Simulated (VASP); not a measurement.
# Mg2Zn (P-3m1) in VASP: notebook

Mg2Zn is run at these levels: PBEsol; tasks: single point.

All numbers are computed with VASP 6.6.1; they aren't measurements. Logs are shortened: lines on timing, memory, paths and dates and some standing lists are left out, and cuts for length are marked.

### 1 The cell of the first run

The structure is trigonal, space group P-3m1 (No. 164). The conventional cell has a = 2.992 Å, b = 2.992 Å, c = 14.696 Å, α = 90.00°, β = 90.00°, γ = 120.00°. Within 3.8 Å of Mg (site symmetry 3m) lie 3 Zn at 2.86 Å and 9 Mg at 2.99 to 3.21 Å. Mg (site symmetry 3m) has 12 Mg at 2.99 to 3.21 Å within 3.9 Å. Within 3.5 Å of Zn (site symmetry 3m) lie 9 Zn at 2.66 to 2.99 Å and 3 Mg at 2.86 Å.

### 2 Single point, PBEsol

File INCAR:

```
PREC = Accurate
ENCUT = 520
EDIFF = 1E-7
ISMEAR = 1
SIGMA = 0.15
LREAL = F
LASPH = T
NELM = 100
ALGO = Normal
ISIF = 2
LWAVE = F
LCHARG = F
GGA = PS
NBANDS = 25
```

File KPOINTS:

```
Automatic mesh
0
Gamma
  9 9 2
```

File POSCAR:

```
Mg2Zn
1.0
    2.9916452006      0.0000000000      0.0000000000
   -1.4958221105      2.5908406871      0.0000000000
    0.0000000000      0.0000000000     14.6959065571
Mg Zn
4 2
Direct
    0.6666666667      0.3333333333      0.7757830000
    0.3333333333      0.6666666667      0.5913800000
    0.6666666667      0.3333333333      0.4086200000
    0.3333333333      0.6666666667      0.2242170000
    0.3333333333      0.6666666667      0.9312360000
    0.6666666667      0.3333333333      0.0687640000
```

Potentials or basis: VASP PAW PBE potentials, release 64 (Mg, Zn).

The run is started by

```console
cat potpaw_PBE.64/Mg/POTCAR potpaw_PBE.64/Zn/POTCAR > POTCAR
mpirun -np 1 vasp_std > vasp.out
```

OUTCAR:

```text
PREC = Accurate
   ENCUT = 520
   EDIFF = 1E-7
   ISMEAR = 1
   LREAL = F
   LASPH = T
   NELM = 100
   ISIF = 2
   GGA = PS

 ion  position               nearest neighbor table
   1  0.667  0.333  0.776-   5 2.86   5 2.86   5 2.86   2 3.21   2 3.21   2 3.21
   2  0.333  0.667  0.591-   3 3.19   3 3.19   3 3.19   1 3.21   1 3.21   1 3.21
   3  0.667  0.333  0.409-   2 3.19   2 3.19   2 3.19   4 3.21   4 3.21   4 3.21
   4  0.333  0.667  0.224-   6 2.86   6 2.86   6 2.86   3 3.21   3 3.21   3 3.21
   5  0.333  0.667  0.931-   6 2.66   6 2.66   6 2.66   1 2.86   1 2.86   1 2.86
   6  0.667  0.333  0.069-   5 2.66   5 2.66   5 2.66   4 2.86   4 2.86   4 2.86

  LATTYP: Found a hexagonal cell.
 ALAT       =     2.9916452006
 C/A-ratio  =     4.9123159906

  Lattice vectors:

 A1 = (   2.9916452006,   0.0000000000,   0.0000000000)
 A2 = (  -1.4958221105,   2.5908406871,   0.0000000000)
 A3 = (   0.0000000000,   0.0000000000,  14.6959065571)

Analysis of symmetry for initial positions (statically):
=====================================================================
 Subroutine PRICEL returns:
 Original cell was already a primitive cell.

 Routine SETGRP: Setting up the symmetry group for a
 hexagonal supercell.

 Subroutine GETGRP returns: Found 12 space group operations
 (whereof 12 operations were pure point group operations)
 out of a pool of 24 trial point group operations.

The static configuration has the point symmetry D_3d.

Analysis of symmetry for dynamics (positions and initial velocities):
=====================================================================
 Subroutine PRICEL returns:
 Original cell was already a primitive cell.

 Routine SETGRP: Setting up the symmetry group for a
 hexagonal supercell.

 Subroutine GETGRP returns: Found 12 space group operations
 (whereof 12 operations were pure point group operations)
 out of a pool of 24 trial point group operations.

The dynamic configuration has the point symmetry D_3d.

 Subroutine INISYM returns: Found 12 space group operations
 (whereof 12 operations are pure point group operations),
 and found     1 'primitive' translations

----------------------------------------------------------------------------------------

                                     Primitive cell

  volume of cell :     113.9062

[... 96 lines left out ...]
   LREAL  =      F    real-space projection
   EDIFFG = 0.1E-05   stopping-criterion for IOM
   NSW    =      0    number of steps for IOM
   IBRION =     -1    ionic relax: 0-MD 1-quasi-New 2-CG
   NFREE  =      0    steps in history (QN), initial steepest desc. (CG)
   ISIF   =      2    stress and relaxation
   ISYM   =      2    0-nonsym 1-usesym 2-fastsym
   POTIM  = 0.5000    time-step for ionic-motion
   TEBEG  =    0.0;   TEEND  =   0.0 temperature during run
   PSTRESS=    0.0 pullay stress
   NELECT =      32.0000    total number of electrons
   NUPDOWN=      -1.0000    fix difference up-down
   EMIN   =  10.00;   EMAX   =-10.00  energy-range for DOS
   EFERMI =   0.00;   METHOD = LEGACY
   ISMEAR =     1;   SIGMA  =   0.15  broadening in eV -4-tet -1-fermi 0-gaus
   EFERMI_NEDOS =   21; number of points for ismear=-14 and -15
   IALGO  =     38    algorithm
   IMIX   =      4    mixing-type and parameters
     AMIX     =   0.40;   BMIX     =  1.00
     AMIX_MAG =   1.60;   BMIX_MAG =  1.00
  volume/ion in A,a.u.               =      18.98       128.11
  Fermi-wavevector in a.u.,A,eV,Ry     =   1.072200  2.026164 15.641430  1.149613
  Thomas-Fermi vector in A             =   2.207963
   LORBIT       =      0    0 simple, 1 ext, 2 COOP (PROOUT), +10 PAW based schemes
   GGA     = PS    functional components
   LHFCALC =     F    Hartree Fock is set to
   AEXX    =    0.0000 exact exchange contribution
   IVDW    =     0    specifies the selected vdW correction
   LEPSILON=     F    determine dielectric tensor
   LRPA    =     F    only Hartree local field effects (RPA)
 non-spin polarized calculation
 Methfessel and Paxton  Order N= 1 SIGMA  =   0.15
  energy-cutoff  :      520.00
  volume of cell :      113.91
 maximum number of plane-waves:      3112
 NGX is ok and might be reduce to    24
   NGX = 11   NGY = 11   NGZ = 55

 number of electron      31.9999994 magnetization

 Free energy of the ion-electron system (eV)
  ---------------------------------------------------
  ext. energy  EPLUGINS =         0.00000000
  ---------------------------------------------------
  free energy    TOTEN  =        -9.78647929 eV

  energy without entropy =       -9.78315683  energy(sigma->0) =       -9.78537180

 E-fermi :   2.9447     XC(G=0):  -9.6092

 val. band max:        2.9424534750   @ k =   0.3333   0.2222   0.5000
 cond. band min:       2.9662037247   @ k =   0.4444   0.1111   0.5000
 fundamental gap:      0.0237502496
 Fermi energy:         2.9447149104

 k-point     1 :       0.0000    0.0000    0.0000
  band No.  band energies     occupation
      1      -6.1437      2.00000
      2      -4.9474      2.00000
      3      -4.4769      2.00000
      4      -4.4769      2.00000
      5      -4.4421      2.00000
      6      -4.4421      2.00000
[... 661 lines left out ...]
     24       6.5302      0.00000
     25       6.5632      0.00000

------------------------ aborting loop because EDIFF is reached ----------------------------------------

  FORCE on cell =-STRESS in cart. coord.  units (eV):
  Direction    XX          YY          ZZ          XY          YZ          ZX
  --------------------------------------------------------------------------------------
  -------------------------------------------------------------------------------------
  Total        1.8334327      1.8334326     -0.9201157      0.0000003      0.0000000      0.0000000
  in kB       25.7886358     25.7886346    -12.9421322      0.0000049      0.0000000      0.0000000
  external PRESSURE =      12.8783794 kB  Pullay stress =       0.0000000 kB

 VOLUME and BASIS-vectors are now :
 -----------------------------------------------------------------------------
  energy-cutoff  :      520.00
  volume of cell :      113.91
      direct lattice vectors                 reciprocal lattice vectors
     2.991645201  0.000000000  0.000000000     0.334264237  0.192987488  0.000000000
    -1.495822111  2.590840687  0.000000000     0.000000000  0.385975103  0.000000000
     0.000000000  0.000000000 14.695906557     0.000000000  0.000000000  0.068046159

 POSITION                                       TOTAL-FORCE (eV/Angst)
 -----------------------------------------------------------------------------------
      1.49582      0.86361     11.40083        -0.000000      0.000000     -0.009761
      0.00000      1.72723      8.69087        -0.000000      0.000000      0.066312
      1.49582      0.86361      6.00504        -0.000000      0.000000     -0.066312
      0.00000      1.72723      3.29507        -0.000000      0.000000      0.009761
      0.00000      1.72723     13.68536        -0.000000      0.000000      0.041123
      1.49582      0.86361      1.01055         0.000000      0.000000     -0.041123
 -----------------------------------------------------------------------------------
    total drift:                                0.000000     -0.000000      0.000000

  FREE ENERGIE OF THE ION-ELECTRON SYSTEM (eV)
  ---------------------------------------------------
  free  energy   TOTEN  =        -9.7864792868 eV

  energy  without entropy=       -9.7831568292  energy(sigma->0) =       -9.78537180
```

OSZICAR:

```text
N       E                     dE             d eps       ncg     rms          rms(c)
DAV:   1     0.132694170564E+03    0.13269E+03   -0.13324E+04  1200   0.128E+03
DAV:   2    -0.376313099052E+01   -0.13646E+03   -0.13018E+03  1248   0.262E+02
DAV:   3    -0.101241010802E+02   -0.63610E+01   -0.62551E+01  1520   0.613E+01
DAV:   4    -0.102088328604E+02   -0.84732E-01   -0.84529E-01  1355   0.650E+00
DAV:   5    -0.102099489669E+02   -0.11161E-02   -0.11160E-02  1526   0.713E-01    0.380E+00
DAV:   6    -0.996342175561E+01    0.24653E+00   -0.23294E+00  1501   0.296E+01    0.355E+00
DAV:   7    -0.981501401635E+01    0.14841E+00   -0.26873E-01  1462   0.593E+00    0.199E+00
DAV:   8    -0.980445083976E+01    0.10563E-01   -0.41517E-02  1451   0.176E+00    0.115E+00
DAV:   9    -0.978701947721E+01    0.17431E-01   -0.15610E-02  1480   0.898E-01    0.104E-01
DAV:  10    -0.978652918225E+01    0.49029E-03   -0.26863E-03  1490   0.501E-01    0.333E-02
DAV:  11    -0.978647956108E+01    0.49621E-04   -0.32989E-04  1428   0.121E-01    0.150E-02
DAV:  12    -0.978647928247E+01    0.27861E-06   -0.21936E-05  1484   0.406E-02    0.284E-03
DAV:  13    -0.978647929215E+01   -0.96811E-08   -0.16247E-06  1386   0.865E-03    0.129E-03
DAV:  14    -0.978647928682E+01    0.53333E-08   -0.55667E-08   919   0.149E-03
   1 F= -.97864793E+01 E0= -.97853718E+01  d E =-.332246E-02
```

Wall time 1.9 min (1 thread of Intel Xeon 8259CL, shared host); peak memory 0.27 GiB.

Results:

```
Free energy            : -9.7865 eV
Pressure               : 1.3 GPa
Largest force          : 0.066 eV/Å
Band gap on the k mesh : zero (bands 16 and 17 overlap by 2.61 eV)
```

Forces in eV/Å, atoms in the order of the input:
```
Mg   0.000  0.000 -0.010
Mg   0.000  0.000  0.066
Mg   0.000  0.000 -0.066
Mg   0.000  0.000  0.010
Zn   0.000  0.000  0.041
Zn   0.000  0.000 -0.041
```

Levels at points of the mesh, in eV from the Fermi level:
| k point | band 12 | band 13 | band 14 | band 15 | band 16 | band 17 | band 18 | band 19 | band 20 | band 21 |
| --- | --- | --- | --- | --- | --- | --- | --- | --- | --- | --- |
| (0.00, 0.00, 0.00) | -6.88 | -6.88 | -5.13 | -5.04 | -2.00 | -1.38 | 2.69 | 3.42 | 8.59 | 9.10 |
| (0.00, 0.00, 0.50) | -6.88 | -6.39 | -6.13 | -3.63 | -3.50 | 0.18 | 0.89 | 5.53 | 6.14 | 11.45 |

Caveat: the PAW data sets were made with another functional, which shifts forces and pressure a little.

### 3 Single point, PBEsol

This run uses another cell than the first one, of 19.39 Å³/atom.

File INCAR:

```
  PREC = Accurate
  ENCUT = 520
  EDIFF = 1E-6
  ISMEAR = 1
  SIGMA = 0.15
  LREAL = F
  LASPH = T
  NELM = 80
  ALGO = Normal
  ISIF = 2
  LWAVE = F
  LCHARG = F
  GGA = PS
  NBANDS = 25
```

KPOINTS is that of step 2.

Changes to POSCAR since step 2:

```diff
@@ -2,5 +2,5 @@
 1.0
-    2.9916452006      0.0000000000      0.0000000000
-   -1.4958221105      2.5908406871      0.0000000000
-    0.0000000000      0.0000000000     14.6959065571
+    3.0127138187      0.0000000000      0.0000000000
+   -1.5063564161      2.6090866452      0.0000000000
+    0.0000000000      0.0000000000     14.7994022667
 Mg Zn
```

Potentials or basis: VASP PAW PBE potentials, release 64 (Mg, Zn).

The run is started by

```console
cat potpaw_PBE.64/Mg/POTCAR potpaw_PBE.64/Zn/POTCAR > POTCAR
mpirun -np 1 vasp_std > vasp.out
```

Run time: 89 s. Hardware: 1 thread of Intel Xeon 8259CL, shared host; peak memory 0.28 GiB.

Results (log left out):

```yaml
Free_energy: -9.7979 eV
Pressure: 0.2 GPa
Largest_force: 0.065 eV/Å
Band_gap_on_the_k_mesh: zero (bands 16 and 17 overlap by 2.62 eV)
```

Forces on the atoms (eV/Å):
```
Mg   0.000  0.000  0.009
Mg   0.000  0.000  0.065
Mg   0.000  0.000 -0.065
Mg   0.000  0.000 -0.009
Zn   0.000  0.000  0.065
Zn   0.000  0.000 -0.065
```

Stress tensor (GPa, compression positive):
```
 1.52  0.00  0.00
 0.00  1.52  0.00
 0.00  0.00 -2.33
```

Levels at points of the mesh, in eV from the Fermi level:
```
           k point  band 13  band 14  band 15  band 16  band 17  band 18  band 19  band 20
(0.00, 0.00, 0.00)    -6.86    -5.07    -4.98    -1.95    -1.39     2.65     3.36     8.49
(0.00, 0.00, 0.50)    -6.31    -6.06    -3.59    -3.46     0.18     0.86     5.46     6.05
```

Caveat: the PAW data sets were made with another functional, which shifts forces and pressure a little.
